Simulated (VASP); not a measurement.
# KBa3 (Fm-3m) in VASP: single point with r2SCAN

Aim: the single point of KBa3 with r2SCAN.

Everything below comes from runs of VASP 6.6.1. Logs are shortened: lines on timing, memory, paths and dates and some standing lists are left out, and cuts for length are marked.

### 1 The cell of the first run

The structure is cubic, space group Fm-3m (No. 225). The conventional cell has a = 10.260 Å, b = 10.260 Å, c = 10.260 Å, α = 90.00°, β = 90.00°, γ = 90.00°. Within 5.8 Å of K (site symmetry m-3m) lie 14 Ba at 4.44 to 5.13 Å. Within 5.8 Å of Ba (site symmetry -43m) lie 4 K at 4.44 Å and 10 Ba at 4.44 to 5.13 Å. Ba (site symmetry m-3m) has 8 Ba at 4.44 Å and 6 K at 5.13 Å within 5.8 Å.

### 2 Single point, r2SCAN

Contents of POSCAR:

```
KBa3
1.0
    0.0000000000      5.1301660000      5.1301660000
    5.1301660000      0.0000000000      5.1301660000
    5.1301660000      5.1301660000      0.0000000000
K Ba
1 3
Direct
    0.0000000000      0.0000000000      0.0000000000
    0.2500000000      0.2500000000      0.2500000000
    0.7500000000      0.7500000000      0.7500000000
    0.5000000000      0.5000000000      0.5000000000
```

Contents of INCAR.step1:

```
SYSTEM = KBa3
ALGO = Normal
EDIFF = 1E-5
ENCUT = 550
GGA = PE
GGA_COMPAT = .FALSE.
ISMEAR = -1
LASPH = .TRUE.
LCHARG = .FALSE.
LREAL = .FALSE.
LWAVE = .TRUE.
NBANDS = 28
NELM = 120
PREC = Accurate
SIGMA = 0.1
```

Contents of INCAR.step2:

```
SYSTEM = KBa3
ALGO = Normal
EDIFF = 1E-6
ENCUT = 550
GGA_COMPAT = .FALSE.
ISIF = 2
ISMEAR = -1
ISTART = 1
LASPH = .TRUE.
LCHARG = .TRUE.
LELF = .TRUE.
LMIXTAU = .TRUE.
LREAL = .FALSE.
LVHAR = .TRUE.
LWAVE = .FALSE.
METAGGA = R2SCAN
NBANDS = 28
NELM = 120
PREC = Accurate
SIGMA = 0.1
```

Contents of KPOINTS:

```
k-points
0
G
  4 4 4
  0 0 0
```

Potentials or basis: VASP PAW PBE potentials, release 64 (K_sv, Ba_sv).

Started as:

```sh
$ cat potpaw_PBE.64/K_sv/POTCAR potpaw_PBE.64/Ba_sv/POTCAR > POTCAR
$ cp INCAR.step1 INCAR
$ mpirun -np 1 vasp_std > vasp.out
$ cp INCAR.step2 INCAR
$ mpirun -np 1 vasp_std > vasp.out
```

OUTCAR:

```text
SYSTEM = KBa3
   EDIFF = 1E-6
   ENCUT = 550
   ISIF = 2
   ISMEAR = -1
   ISTART = 1
   LASPH = .TRUE.
   LREAL = .FALSE.
   METAGGA = R2SCAN
   NELM = 120
   PREC = Accurate

 ion  position               nearest neighbor table
   1  0.000  0.000  0.000-
   2  0.250  0.250  0.250-   4 4.44   4 4.44   4 4.44   4 4.44
   3  0.750  0.750  0.750-   4 4.44   4 4.44   4 4.44   4 4.44
   4  0.500  0.500  0.500-   2 4.44   2 4.44   2 4.44   2 4.44   3 4.44   3 4.44   3 4.44   3 4.44

  LATTYP: Found a face centered cubic cell.
 ALAT       =    10.2603320000

  Lattice vectors:

 A1 = (   0.0000000000,   5.1301660000,   5.1301660000)
 A2 = (   5.1301660000,   0.0000000000,   5.1301660000)
 A3 = (   5.1301660000,   5.1301660000,   0.0000000000)

Analysis of symmetry for initial positions (statically):
=====================================================================
 Subroutine PRICEL returns:
 Original cell was already a primitive cell.

 Routine SETGRP: Setting up the symmetry group for a
 face centered cubic supercell.

 Subroutine GETGRP returns: Found 48 space group operations
 (whereof 48 operations were pure point group operations)
 out of a pool of 48 trial point group operations.

The static configuration has the point symmetry O_h .

Analysis of symmetry for dynamics (positions and initial velocities):
=====================================================================
 Subroutine PRICEL returns:
 Original cell was already a primitive cell.

 Routine SETGRP: Setting up the symmetry group for a
 face centered cubic supercell.

 Subroutine GETGRP returns: Found 48 space group operations
 (whereof 48 operations were pure point group operations)
 out of a pool of 48 trial point group operations.

The dynamic configuration has the point symmetry O_h .

 Subroutine INISYM returns: Found 48 space group operations
 (whereof 48 operations are pure point group operations),
 and found     1 'primitive' translations

----------------------------------------------------------------------------------------

                                     Primitive cell

  volume of cell :     270.0376

  direct lattice vectors                    reciprocal lattice vectors
     0.000000000  5.130166000  5.130166000    -0.097462733  0.097462733  0.097462733
     5.130166000  0.000000000  5.130166000     0.097462733 -0.097462733  0.097462733
     5.130166000  5.130166000  0.000000000     0.097462733  0.097462733 -0.097462733

  length of vectors
     7.255150334  7.255150334  7.255150334     0.168810406  0.168810406  0.168810406

  position of ions in fractional coordinates (direct lattice)
     0.000000000  0.000000000  0.000000000
     0.250000000  0.250000000  0.250000000
     0.750000000  0.750000000  0.750000000
     0.500000000  0.500000000  0.500000000

  ion indices of the primitive-cell ions
   primitive index   ion index
                 1           1
                 2           2
                 3           3
                 4           4

----------------------------------------------------------------------------------------

 KPOINTS: k-points

Automatic generation of k-mesh.
 Grid dimensions read from file:
 generate k-points for:    4    4    4

 Generating k-lattice:

  Cartesian coordinates                     Fractional coordinates (reciprocal lattice)
    -0.024365683  0.024365683  0.024365683     0.250000000  0.000000000  0.000000000
     0.024365683 -0.024365683  0.024365683     0.000000000  0.250000000  0.000000000
     0.024365683  0.024365683 -0.024365683     0.000000000  0.000000000  0.250000000

  Length of vectors
     0.042202601  0.042202601  0.042202601

  Shift w.r.t. Gamma in fractional coordinates (k-lattice)
     0.000000000  0.000000000  0.000000000

 Subroutine IBZKPT returns following result:
 ===========================================

 Found      8 irreducible k-points:

 Following reciprocal coordinates:
            Coordinates               Weight
  0.000000  0.000000  0.000000      1.000000
  0.250000  0.000000  0.000000      8.000000
  0.500000  0.000000  0.000000      4.000000
  0.250000  0.250000  0.000000      6.000000
  0.500000  0.250000  0.000000     24.000000
 -0.250000  0.250000  0.000000     12.000000
  0.500000  0.500000  0.000000      3.000000
 -0.250000  0.500000  0.250000      6.000000
   k-points           NKPTS =      8   k-points in BZ     NKDIM =      8   number of bands    NBANDS=     28
   number of dos      NEDOS =    301   number of ions     NIONS =      4
   total plane-waves  NPLWV = 175616
   dimension x,y,z NGX =    56 NGY =   56 NGZ =   56
   dimension x,y,z NGXF=   112 NGYF=  112 NGZF=  112
   ions per type =               1   3
   NGX,Y,Z   is equivalent  to a cutoff of  12.83, 12.83, 12.83 a.u.
   NGXF,Y,Z  is equivalent  to a cutoff of  25.66, 25.66, 25.66 a.u.
 SYSTEM =  KBa3
   PREC   = accura    normal or accurate (medium, high low for compatibility)
   ISTART =      1    job   : 0-new  1-cont  2-samecut
   ICHARG =      0    charge: 1-file 2-atom 10-const
   ISPIN  =      1    spin polarized calculation?
   LNONCOLLINEAR =      F non collinear calculations
   LSORBIT =      F    spin-orbit coupling
   LASPH  =      T    aspherical Exc in radial PAW
   ENCUT  =  550.0 eV  40.42 Ry    6.36 a.u.  13.87 13.87 13.87*2*pi/ulx,y,z
   NELM   =    120;   NELMIN=  2; NELMDL=  0     # of ELM steps
   EDIFF  = 0.1E-05   stopping-criterion for ELM
   LREAL  =      F    real-space projection
   EDIFFG = 0.1E-04   stopping-criterion for IOM
   NSW    =      0    number of steps for IOM
   IBRION =     -1    ionic relax: 0-MD 1-quasi-New 2-CG
   NFREE  =      0    steps in history (QN), initial steepest desc. (CG)
   ISIF   =      2    stress and relaxation
   ISYM   =      2    0-nonsym 1-usesym 2-fastsym
   POTIM  = 0.5000    time-step for ionic-motion
   TEBEG  =    0.0;   TEEND  =   0.0 temperature during run
   PSTRESS=    0.0 pullay stress
   NELECT =      39.0000    total number of electrons
   NUPDOWN=      -1.0000    fix difference up-down
   EMIN   =  10.00;   EMAX   =-10.00  energy-range for DOS
   EFERMI =   0.00;   METHOD = LEGACY
   ISMEAR =    -1;   SIGMA  =   0.10  broadening in eV -4-tet -1-fermi 0-gaus
   EFERMI_NEDOS =   21; number of points for ismear=-14 and -15
   IALGO  =     38    algorithm
   IMIX   =      4    mixing-type and parameters
     AMIX     =   0.40;   BMIX     =  1.00
     AMIX_MAG =   1.60;   BMIX_MAG =  1.00
  volume/ion in A,a.u.               =      67.51       455.58
  Fermi-wavevector in a.u.,A,eV,Ry     =   0.858924  1.623132 10.037714  0.737751
  Thomas-Fermi vector in A             =   1.976202
   LORBIT       =      0    0 simple, 1 ext, 2 COOP (PROOUT), +10 PAW based schemes
   METAGGA = R2SCAN    functional components
   LHFCALC =     F    Hartree Fock is set to
   AEXX    =    0.0000 exact exchange contribution
   IVDW    =     0    specifies the selected vdW correction
   LEPSILON=     F    determine dielectric tensor
   LRPA    =     F    only Hartree local field effects (RPA)
 non-spin polarized calculation
  energy-cutoff  :      550.00
  volume of cell :      270.04
 maximum number of plane-waves:      7954
   NGX = 27   NGY = 27   NGZ = 27

 number of electron      38.9999999 magnetization

 Free energy of the ion-electron system (eV)
  ---------------------------------------------------
  ext. energy  EPLUGINS =         0.00000000
  ---------------------------------------------------
  free energy    TOTEN  =       -84.93072927 eV

  energy without entropy =      -84.72040423  energy(sigma->0) =      -84.82556675

 E-fermi :   1.1163     XC(G=0):  -7.2676

 val. band max:        1.0797831369   @ k =   0.2500   0.0000   0.0000
 cond. band min:       1.1445672984   @ k =   0.2500   0.2500   0.0000
 fundamental gap:      0.0647841616
 Fermi energy:         1.1163279878

 k-point     1 :       0.0000    0.0000    0.0000
  band No.  band energies     occupation
      1     -31.5957      2.00000
      2     -29.1429      2.00000
      3     -29.1306      2.00000
      4     -29.0554      2.00000
      5     -14.3287      2.00000
      6     -14.3287      2.00000
[... 20 lines left out ...]
     27       3.7890      0.00000
     28       3.7890      0.00000

 k-point     2 :       0.2500    0.0000    0.0000
  band No.  band energies     occupation
      1     -31.5957      2.00000
      2     -29.1400      2.00000
      3     -29.1316      2.00000
      4     -29.0573      2.00000
      5     -14.3300      2.00000
      6     -14.3300      2.00000
[... 20 lines left out ...]
     27       3.3290      0.00000
     28       3.3991      0.00000

 k-point     3 :       0.5000    0.0000    0.0000
  band No.  band energies     occupation
      1     -31.5957      2.00000
      2     -29.1355      2.00000
      3     -29.1341      2.00000
      4     -29.0594      2.00000
      5     -14.3313      2.00000
      6     -14.3313      2.00000
[... 20 lines left out ...]
     27       2.7690      0.00000
     28       2.7690      0.00000

 k-point     4 :       0.2500    0.2500    0.0000
  band No.  band energies     occupation
      1     -31.5957      2.00000
      2     -29.1392      2.00000
      3     -29.1317      2.00000
      4     -29.0580      2.00000
      5     -14.3326      2.00000
      6     -14.3326      2.00000
[... 20 lines left out ...]
     27       3.3693      0.00000
     28       3.6751      0.00000

 k-point     5 :       0.5000    0.2500    0.0000
  band No.  band energies     occupation
      1     -31.5957      2.00000
      2     -29.1355      2.00000
      3     -29.1333      2.00000
      4     -29.0601      2.00000
      5     -14.3343      2.00000
      6     -14.3330      2.00000
[... 20 lines left out ...]
     27       2.8276      0.00000
     28       3.2125      0.00000

 k-point     6 :      -0.2500    0.2500    0.0000
  band No.  band energies     occupation
      1     -31.5957      2.00000
      2     -29.1367      2.00000
      3     -29.1329      2.00000
      4     -29.0594      2.00000
      5     -14.3317      2.00000
      6     -14.3316      2.00000
[... 20 lines left out ...]
     27       2.9514      0.00000
     28       3.3295      0.00000

 k-point     7 :       0.5000    0.5000    0.0000
  band No.  band energies     occupation
      1     -31.5957      2.00000
      2     -29.1352      2.00000
      3     -29.1329      2.00000
      4     -29.0609      2.00000
      5     -14.3374      2.00000
      6     -14.3374      2.00000
[... 20 lines left out ...]
     27       3.0422      0.00000
     28       3.0422      0.00000

 k-point     8 :      -0.2500    0.5000    0.2500
  band No.  band energies     occupation
      1     -31.5957      2.00000
      2     -29.1341      2.00000
      3     -29.1341      2.00000
      4     -29.0609      2.00000
      5     -14.3348      2.00000
      6     -14.3310      2.00000
[... 20 lines left out ...]
     27       2.6541      0.00000
     28       3.3728      0.00000

------------------------ aborting loop because EDIFF is reached ----------------------------------------

  FORCE on cell =-STRESS in cart. coord.  units (eV):
  Direction    XX          YY          ZZ          XY          YZ          ZX
  --------------------------------------------------------------------------------------
  -------------------------------------------------------------------------------------
  Total        0.3044625      0.3044625      0.3044625      0.0000000     -0.0000000     -0.0000000
  in kB        1.8064258      1.8064258      1.8064258      0.0000000     -0.0000000     -0.0000000
  external PRESSURE =       1.8064258 kB  Pullay stress =       0.0000000 kB

 VOLUME and BASIS-vectors are now :
 -----------------------------------------------------------------------------
  energy-cutoff  :      550.00
  volume of cell :      270.04
      direct lattice vectors                 reciprocal lattice vectors
     0.000000000  5.130166000  5.130166000    -0.097462733  0.097462733  0.097462733
     5.130166000  0.000000000  5.130166000     0.097462733 -0.097462733  0.097462733
     5.130166000  5.130166000  0.000000000     0.097462733  0.097462733 -0.097462733

 POSITION                                       TOTAL-FORCE (eV/Angst)
 -----------------------------------------------------------------------------------
      0.00000      0.00000      0.00000         0.000000      0.000000      0.000000
      2.56508      2.56508      2.56508        -0.000000     -0.000000     -0.000000
      7.69525      7.69525      7.69525         0.000000      0.000000      0.000000
      5.13017      5.13017      5.13017         0.000000      0.000000      0.000000
 -----------------------------------------------------------------------------------
    total drift:                               -0.000000      0.000000      0.000000

  FREE ENERGIE OF THE ION-ELECTRON SYSTEM (eV)
  ---------------------------------------------------
  free  energy   TOTEN  =       -84.9307292729 eV

  energy  without entropy=      -84.7204042342  energy(sigma->0) =      -84.82556675
```

Wall time 8 min (1 thread of Intel Xeon (Emerald Rapids), shared host); peak memory 0.48 GiB.

What came out:

```
Free energy            : -84.9307 eV
Pressure               : 0.2 GPa
Band gap on the k mesh : zero (an odd number of electrons rules out a gap without spin polarisation)
```

Levels at points of the mesh, in eV from the Fermi level:
| k point | band 16 | band 17 | band 18 | band 19 | band 20 | band 21 | band 22 | band 23 |
| --- | --- | --- | --- | --- | --- | --- | --- | --- |
| (0.00, 0.00, 0.00) | -14.85 | -2.75 | -0.18 | -0.18 | 0.40 | 0.40 | 0.40 | 0.83 |
| (0.50, 0.00, 0.00) | -14.85 | -1.48 | -1.18 | 0.15 | 0.15 | 0.58 | 0.69 | 0.69 |
| (0.50, 0.50, 0.00) | -14.84 | -1.11 | -0.84 | -0.62 | -0.56 | 0.82 | 0.93 | 0.93 |

Caveat: the PAW data sets were made with another functional, which shifts forces and pressure a little; spin-orbit coupling is left out, which moves the levels of the heavy elements.

The gap in the log of VASP goes by the Fermi energy; the results here count the filled bands.